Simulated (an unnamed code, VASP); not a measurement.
## MgSe in two plane-wave programs

Aim: how closely do two programs agree when they are given the same cell, functional and k mesh? The cell is taken from a series of VASP runs on this material, whose earlier steps may have relaxed, scaled or displaced it; both programs get it as it stands.

Method: plane waves, with VASP 6.6.1 beside it; relaxation of cell and atoms at PBE, in the unnamed code.

### 1. The structure

The structure is cubic, space group Fm-3m (No. 225). The conventional cell has a = 5.505 Å, b = 5.505 Å, c = 5.505 Å, α = 90.00°, β = 90.00°, γ = 90.00°. Se has 6 Mg at 2.75 Å nearest. Mg has 6 Se at 2.75 Å nearest. Farther neighbours and most contacts between anions are not listed.

Structure file:

```cif
data_structure
_symmetry_space_group_name_H-M 'Fm-3m'
_symmetry_Int_Tables_number 225
_cell_length_a 5.5050
_cell_length_b 5.5050
_cell_length_c 5.5050
_cell_angle_alpha 90.000
_cell_angle_beta 90.000
_cell_angle_gamma 90.000
_cell_volume 166.83
loop_
_atom_site_label
_atom_site_type_symbol
_atom_site_symmetry_multiplicity
_atom_site_Wyckoff_symbol
_atom_site_fract_x
_atom_site_fract_y
_atom_site_fract_z
_atom_site_occupancy
Se1 Se 4 b 0.50000 0.00000 0.00000 1
Mg1 Mg 4 a 0.00000 0.00000 0.00000 1
```

### 2. The unnamed code: relaxation of cell and atoms, PBE

The unnamed code runs on its default PAW (the set named soft_2) files.

The relaxed volume is the usual yardstick between codes: its relative difference is about their pressure difference at one cell divided by the bulk modulus.

The input, input.yaml:

```yaml
crystal:
  lattice:
    - [0.0, 2.7524869036, 2.7524869036]
    - [2.7524869036, 0.0, 2.7524869036]
    - [2.7524869036, 2.7524869036, 0.0]
  atoms:
    - { symbol: Se, position: [0.5, 0.5, 0.5] }
    - { symbol: Mg, position: [0.0, 0.0, 0.0] }
hamiltonian:
  xc: pbe
  pseudopotentials: { kind: paw }
kpoints:
  mp_grid: { grid: [8, 8, 8] }
scf:
  occupations: { method: gaussian, width: 0.03 }
relax:
  f_tol: 0.01
  max_steps: 60
  cell: { stress_tol: 0.05 }
output:
  forces: true
  stress: true
```

The run is started by

```
$ dft run input.yaml --threads 4 --pin off --max-ram 9216MiB --backend cpu --events-out ev --progress --plain --runs-dir out
```

Numbers of over 12 decimals in the logs are rounded to 6 here.

Output:

```text
Engine: dft, aarch64-unknown-linux-gnu
Pseudopotentials: kind: paw
Pseudopotential: Se, paw, valence charge 16, recommended cutoff 420 eV (normal), Se.paw
Pseudopotential: Mg, paw, valence charge 10, recommended cutoff 420 eV (normal), Mg.paw
Functional definition: PBE
  parameter kappa = 0.804
  parameter beta = 0.066725
  exchange = pbe_x(kappa = kappa, mu = beta*pi^2/3)
  correlation = pbe_c(beta = beta)
Crystal: 2 atoms, lattice volume = 41.707 Å³
Basis set: ecut = 420 eV, 869 PW (Γ), exchange–correlation on 54×54×54 points (8 copies of the dense FFT grid, shifted against one another)
Bands: 17, of which v1, the nominal top of the filled ones, is band 13 counted from 1 (12 counted from 0)
Symmetry: 48 space group operations
Space group: Fm-3m (ITA 225), of the structure as read, at distance tolerance 3.5e-5 Å
k-points: 29 of 512
Non-local potential: Se, projectors of the file, l = 0: 2, l = 1: 2, l = 2: 3, l = 3: 1
Non-local potential: Mg, projectors of the file, l = 0: 3, l = 1: 2, l = 2: 1
PAW form: soft (Blöchl's): semilocal exchange-correlation on the pseudo side does not see the compensation charge
PAW one-centre angular grid: Se, 590 points (default); XC on 64 Gauss nodes
PAW one-centre angular grid: Mg, 110 points (default); XC on 64 Gauss nodes
Initial density: superposition of atomic densities (neutral atoms: chi_scale 0, normalization atom), corrected by the library's trained network
Initial wavefunctions: pseudopotential atomic-orbital guess
Functional: x = pbe(κ = 0.804, μ = 0.219515), c = pbe(β = 0.066725)
SCF iter   1: F=—  HF=-7395.363601 eV  |F-HF|=—  |Δ(HF+E_count)|=         —  Δρ=7.21e-4  dr2=2.66e-4  ethr=1.77e-3  ⟨swp⟩=5.9  Hψ=2370  notcnv=0
preconditioner: auto → none  [insulator: Δε(μ)=1.754 eV  Ē_g=11.098 eV  σ=0.030 eV  W_gap=1.00  n_scr=14 (ndim 8)  ℏωp=16.3 eV  f_vac=0.000  D(μ)=0.00/eV (n_scr^D=0)  ε∞_Penn≈3.1]
SCF iter   2: F=—  HF=-7395.363334 eV  |F-HF|=—  |Δ(HF+E_count)|=   2.66e-4  Δρ=5.29e-4  dr2=1.87e-4  ethr=1.02e-6  ⟨swp⟩=2.9  Hψ=1132  notcnv=0
SCF iter   3: F=—  HF=-7395.363332 eV  |F-HF|=—  |Δ(HF+E_count)|=   2.52e-6  Δρ=3.35e-4  dr2=6.41e-5  ethr=7.18e-7  ⟨swp⟩=3.0  Hψ=814  notcnv=0
SCF iter   4: F=—  HF=-7395.363314 eV  |F-HF|=—  |Δ(HF+E_count)|=   1.75e-5  Δρ=9.86e-5  dr2=4.34e-6  ethr=2.47e-7  ⟨swp⟩=2.6  Hψ=767  notcnv=0
SCF iter   5: F=—  HF=-7395.363313 eV  |F-HF|=—  |Δ(HF+E_count)|=   1.03e-6  Δρ=1.93e-5  dr2=1.49e-7  ethr=1.67e-8  ⟨swp⟩=2.0  Hψ=591  notcnv=0
SCF iter   6: F=-7395.363313 eV  HF=-7395.363313 eV  |F-HF|=1.13e-8  |Δ(HF+E_count)|=   1.19e-8  Δρ=4.39e-6  dr2=1.23e-8  ethr=3.85e-10  ⟨swp⟩=4.0  Hψ=1595  notcnv=0
SCF 1 converged in 6 iterations: F = -7395.363313 eV  dr2 = 1.23e-8
  greatest PAW one-centre occupation: 1.000 electrons in one spin orbital (limit 2), on the Mg atom at site 1 (counted from 0), in its partial waves of l = 0
relax step   1: F+E_penalty+E_count = -7395.36331341 eV  Δ(F+E_penalty+E_count) = +0.000e0 eV  max|allowed force component| = 8.250e-30 eV/Å  Δτ_max = 0.0000 Å  P = +0.111 GPa  Ω = 41.707 Å³  (6 SCF iters, dr2 threshold 1.00e-7 eV, accepted)
[...]
relax step   2: F+E_penalty+E_count = -7395.36333365 eV  Δ(F+E_penalty+E_count) = -2.024e-5 eV  max|allowed force component| = 3.872e-29 eV/Å  Δτ_max = 0.0000 Å  P = -0.031 GPa  Ω = 41.804 Å³  energy of the carried Pulay correction = -4.036e-6 eV  (4 SCF iters, dr2 threshold 3.09e-8 eV, accepted)
[...]
relax step   3: F+E_penalty+E_count = -7395.36333629 eV  Δ(F+E_penalty+E_count) = -2.646e-6 eV  max|allowed force component| = 2.038e-29 eV/Å  Δτ_max = 0.0000 Å  P = -0.031 GPa  Ω = 41.804 Å³  stress off target by 3.14e-2 GPa  SCF on the basis re-selected at this cell (its energy is not comparable with the rows above)  (6 SCF iters)
basis re-selected at this cell: Δ(F+E_penalty+E_count) = -2.646e-6 eV, ΔP = -0.000 GPa vs the last step (what re-selecting the basis moved, of the pressure what is left beyond the Pulay correction that the steps carried, after the strain that the cell walked since its last selection, with what the two solves' SCF thresholds leave and, on support functions, any second-order correction that the steps lacked; it is no m [...]
SCF converged after 6 iterations
Free energy (F): -7395.363336 eV
Harris-Foulkes:  -7395.363336 eV  (|F-HF|=0.00e0)
Internal energy: -7395.363336 eV  (E = F + TS)
E sigma→0 (E₀):  -7395.363336 eV
Fermi energy:    8.244020 eV
--- Per-component energies (eV) ---
  E_band       = -710.529546
  E_kinetic    = 196.308693
  E_local      = -3867.641642  (includes V_loc(G=0)·N_el)
  E_nonlocal   = -501.425183
  E_hartree    = 1704.282050
  E_xc         = -134.473668
  E_vxc        = -137.312393  (∫ρ·V_xc dr)
  E_paw        = -2203.629890  (= ΣΔE_a)
  E_vpaw       = 190.977391  (= ΣTr[D̂ρ^β])
  E_aug_tail   = -0.000603  (compensation charges beyond the density's cutoff)
  E_ewald      = -2588.783094
  E_smearing   = -0.000000  (= −TS)
  E_closure    = 0.000000  (closes the sum)
  Σ components = -7395.363336   (vs F -7395.363336, Δ=0.00e0)
--- Forces (eV/Å), atoms counted from 1 ---
  atom   1  Se     0.00000000    -0.00000000    -0.00000000
  atom   2  Mg    -0.00000000     0.00000000    -0.00000000
  max |Σ_I F_I| component: 4.02e-29 eV/Å
--- Stress (GPa, compression-positive) ---
       -0.031351      -0.000000      -0.000000
       -0.000000      -0.031351      -0.000000
       -0.000000      -0.000000      -0.031351
  P = ⅓ Tr σ = -0.0314 GPa (-0.314 kbar)
--- Relaxed structure (2 steps of the walk, 2 accepted, 1 SCFs on fresh bases) ---
  F+E_penalty+E_count = -7395.36333629 eV   max|allowed force component| = 2.038e-29 eV/Å   (the final SCF, on the basis selected at the relaxed cell)
  cell:  # Å, volume = 41.8045 Å³
    - [0, 2.754636, 2.754636]
    - [2.754636, 0, 2.754636]
    - [2.754636, 2.754636, 0]
  atoms:
    - { symbol: Se, position: [0.500000, 0.500000, 0.500000] }
    - { symbol: Mg, position: [0, 0, 0] }
```

Elapsed: 2 s, on 4 threads of Arm Neoverse N1, shared host; peak memory 0.32 GiB.

### 3. VASP: relaxation of cell and atoms, PBE

The same cell, functional, mesh and smearing now go to VASP, with its own data sets and cutoff.

Lines of VASP's logs that name or quote its potential files are left out.

The input, INCAR:

```
SYSTEM = MgSe
PREC = Accurate
ENCUT = 450
EDIFF = 1E-06
NELM = 100
ISMEAR = 0
SIGMA = 0.03
LREAL = .FALSE.
ALGO = Normal
GGA = PE
NBANDS = 10
LORBIT = 11
LWAVE = .FALSE.
LCHARG = .FALSE.
KPAR = 4
IBRION = 2
NSW = 50
ISIF = 3
EDIFFG = -0.006
```

The input, POSCAR:

```
MgSe
1.0
    0.0000000000      2.7524869036      2.7524869036
    2.7524869036      0.0000000000      2.7524869036
    2.7524869036      2.7524869036      0.0000000000
Se Mg
1 1
Direct
    0.5000000000      0.5000000000      0.5000000000
    0.0000000000      0.0000000000      0.0000000000
```

The input, KPOINTS:

```
Automatic mesh
0
Gamma
8 8 8
0 0 0
```

PAW data sets: Se and Mg (PBE family, release 64).

The run is started by

```
$ mpirun -np 4 vasp_std
```

Output:

```text
[banner, memory and clock lines left out]
running    4 mpi-ranks, on    1 nodes
 distrk:  each k-point on    1 cores,    4 groups
 distr:  one band on    1 cores,    1 groups

 POSCAR found type information on POSCAR SeMg
 POSCAR found :  2 types and       2 ions
 LDA part: xc-table for (Slater+PW92), standard interpolation
 POSCAR, INCAR and KPOINTS ok, starting setup
 FFT: planning ... GRIDC
 FFT: planning ... GRID_SOFT
 FFT: planning ... GRID
 WAVECAR not read
 entering main loop
       N       E                     dE             d eps       ncg     rms          rms(c)
DAV:   1     0.231852381241E+02    0.23185E+02   -0.32956E+03   588   0.567E+02
DAV:   2    -0.636824322481E+01   -0.29553E+02   -0.28353E+02   760   0.971E+01
DAV:   3    -0.779488888004E+01   -0.14266E+01   -0.14252E+01   730   0.236E+01
DAV:   4    -0.780184465697E+01   -0.69558E-02   -0.69554E-02   672   0.191E+00
DAV:   5    -0.780188205887E+01   -0.37402E-04   -0.37402E-04   664   0.139E-01    0.294E+00
DAV:   6    -0.753443840726E+01    0.26744E+00   -0.49770E-01   620   0.281E+00    0.185E+00
DAV:   7    -0.749098779246E+01    0.43451E-01   -0.21748E-01   638   0.199E+00    0.933E-01
DAV:   8    -0.749040381930E+01    0.58397E-03   -0.10494E-02   630   0.586E-01    0.248E-01
DAV:   9    -0.749030271276E+01    0.10111E-03   -0.29250E-04   658   0.977E-02    0.127E-01
DAV:  10    -0.749031174816E+01   -0.90354E-05   -0.17732E-04   664   0.598E-02    0.267E-02
DAV:  11    -0.749030778459E+01    0.39636E-05   -0.22750E-05   614   0.207E-02    0.713E-03
DAV:  12    -0.749030804541E+01   -0.26083E-06   -0.81697E-07   406   0.552E-03
   1 F= -.74903080E+01 E0= -.74903080E+01  d E =-.749031E+01
 curvature:   0.00 expect dE= 0.000E+00 dE for cont linesearch  0.000E+00
 trial: gam= 0.00000 g(F)=  0.970E-63 g(S)=  0.264E-05 ort = 0.000E+00 (trialstep = 0.100E+01)
 search vector abs. value=  0.264E-05
 reached required accuracy - stopping structural energy minimisation
```

From OUTCAR (step 3):

```text
ion  position               nearest neighbor table
   1  0.500  0.500  0.500-   2 2.75   2 2.75   2 2.75   2 2.75   2 2.75   2 2.75
   2  0.000  0.000  0.000-   1 2.75   1 2.75   1 2.75   1 2.75   1 2.75   1 2.75

  LATTYP: Found a face centered cubic cell.
 ALAT       =     5.5049738072

 Subroutine GETGRP returns: Found 48 space group operations
 (whereof 48 operations were pure point group operations)

The static configuration has the point symmetry O_h .

 Found     29 irreducible k-points:

   k-points           NKPTS =     29   k-points in BZ     NKDIM =     29   number of bands    NBANDS=     10

   dimension x,y,z NGX =    28 NGY =   28 NGZ =   28
   dimension x,y,z NGXF=    56 NGYF=   56 NGZF=   56

   ENCUT  =  450.0 eV  33.07 Ry    5.75 a.u.   6.73  6.73  6.73*2*pi/ulx,y,z

   NELECT =       8.0000    total number of electrons

 k-points in reciprocal lattice and weights: Automatic mesh
   0.00000000  0.00000000  0.00000000       0.002
   0.12500000  0.00000000  0.00000000       0.016
   0.25000000  0.00000000  0.00000000       0.016
   0.37500000  0.00000000  0.00000000       0.016
   0.50000000  0.00000000  0.00000000       0.008
   0.12500000  0.12500000  0.00000000       0.012
   0.25000000  0.12500000  0.00000000       0.047
   0.37500000  0.12500000  0.00000000       0.047
   0.50000000  0.12500000  0.00000000       0.047
[...]
-0.37500000  0.50000000  0.12500000       0.023
  -0.25000000  0.50000000  0.25000000       0.012

 average (electrostatic) potential at core
       1 -53.9201       2 -38.3110

 E-fermi :   3.1818

 k-point     1 :       0.0000    0.0000    0.0000
  band No.  band energies     occupation
      1      -9.8012      2.00000
      2       2.9822      2.00000
      3       2.9822      2.00000
      4       2.9822      2.00000
      5       5.3841      0.00000
      6      10.4035      0.00000
      7      10.4035      0.00000
      8      10.4035      0.00000
      9      12.8987      0.00000
    ...

 k-point     2 :       0.1250    0.0000    0.0000
  band No.  band energies     occupation
      1      -9.6752      2.00000
      2       1.7825      2.00000
      3       2.8875      2.00000
      4       2.8875      2.00000
      5       6.3607      0.00000
      6      10.0696      0.00000
      7      10.6108      0.00000
      8      10.6108      0.00000
      9      11.8771      0.00000
    ...

 k-point     3 :       0.2500    0.0000    0.0000
  band No.  band energies     occupation
      1      -9.3389      2.00000
      2       0.0442      2.00000
      3       2.6817      2.00000
      4       2.6817      2.00000
      5       7.0034      0.00000
      6      10.0097      0.00000
      7      10.0097      0.00000
      8      10.5955      0.00000
      9      12.5064      0.00000
    ...

  Total       -0.0060424     -0.0060424     -0.0060424      0.0000000      0.0000000     -0.0000000
  in kB       -0.2321210     -0.2321210     -0.2321210      0.0000000      0.0000000     -0.0000000
  external PRESSURE =      -0.2321210 kB  Pullay stress =       0.0000000 kB

  energy-cutoff  :      450.00
  volume of cell :       41.71
      direct lattice vectors                 reciprocal lattice vectors
     0.000000000  2.752486904  2.752486904    -0.181653907  0.181653907  0.181653907
     2.752486904  0.000000000  2.752486904     0.181653907 -0.181653907  0.181653907
     2.752486904  2.752486904  0.000000000     0.181653907  0.181653907 -0.181653907

 POSITION                                       TOTAL-FORCE (eV/Angst)
 -----------------------------------------------------------------------------------
      2.75249      2.75249      2.75249         0.000000      0.000000     -0.000000
      0.00000      0.00000      0.00000        -0.000000     -0.000000      0.000000
 -----------------------------------------------------------------------------------
    total drift:                                0.000000      0.000000      0.000000

  FREE ENERGIE OF THE ION-ELECTRON SYSTEM (eV)
  ---------------------------------------------------
  free  energy   TOTEN  =        -7.4903080454 eV

  energy  without entropy=       -7.4903080454  energy(sigma->0) =       -7.49030805

 reached required accuracy - stopping structural energy minimisation

 total charge
# of ion       s       p       d       tot
------------------------------------------
    1        1.435   2.490   0.011   3.936
    2        0.140   0.116   0.032   0.287
--------------------------------------------------
tot          1.574   2.606   0.043   4.223

[... 3 further parts left out ...]
```

The run keeps the 48 symmetry operations of its start, so it cannot find a distortion of lower symmetry.

### 4. Differences

Known differences besides the potentials themselves: both relaxations stop at a tolerance, which leaves soft axes loose, and VASP keeps its plane-wave basis; the data sets hold 26 valence electrons in the unnamed code (default PAW (the set named soft_2) files) and 8 in VASP; the cutoff is 420 eV in the unnamed code and 450 eV in VASP; VASP leaves aspherical gradient terms in its spheres out (LASPH is not set), the unnamed code keeps them; the unnamed code adds a Pulay correction to the stress that steers its cell, VASP none. Total energies have different zeros and are not compared.

The two programs side by side:

| quantity | unnamed code | VASP | difference |
| --- | --- | --- | --- |
| volume (Å³) | 41.80 | 41.71 | +0.23 % |
| edge a after relaxation, in the typed setting (Å) | 3.896 | 3.893 | +0.08 % |

The walks stopped with -0.03 GPa left in the unnamed code and -0.02 GPa in VASP; each walk ends within a tolerance, so the volume difference is uncertain by about these residues over the bulk modulus, most in soft cells.

### 5. Results

| Quantity | Value |
| --- | --- |
| difference in volume (relaxation of cell and atoms, PBE) | 0.23 % |

**Reading.** The difference in volume is 0.23 % (relaxation of cell and atoms, PBE), within the 1.2 % picked in this series as the mark of a large difference, as far as the stopping tolerances let one tell. Such differences can come from data sets, numerical settings and the points named under the comparisons, not from the functional's error against experiment.

[Lines on the potential files, build, host, timing and source positions are cut from VASP's logs without a mark.]

[Logs are printed without paths, hosts, clocks, repeated set-up lines and the standing remarks that a program may print on its own settings, such as how far it seeks lower states.]

[Hosts, paths, dates, database ids (printed as entryN), source tags and the programs' standing remarks are cut or masked in the printed files.]
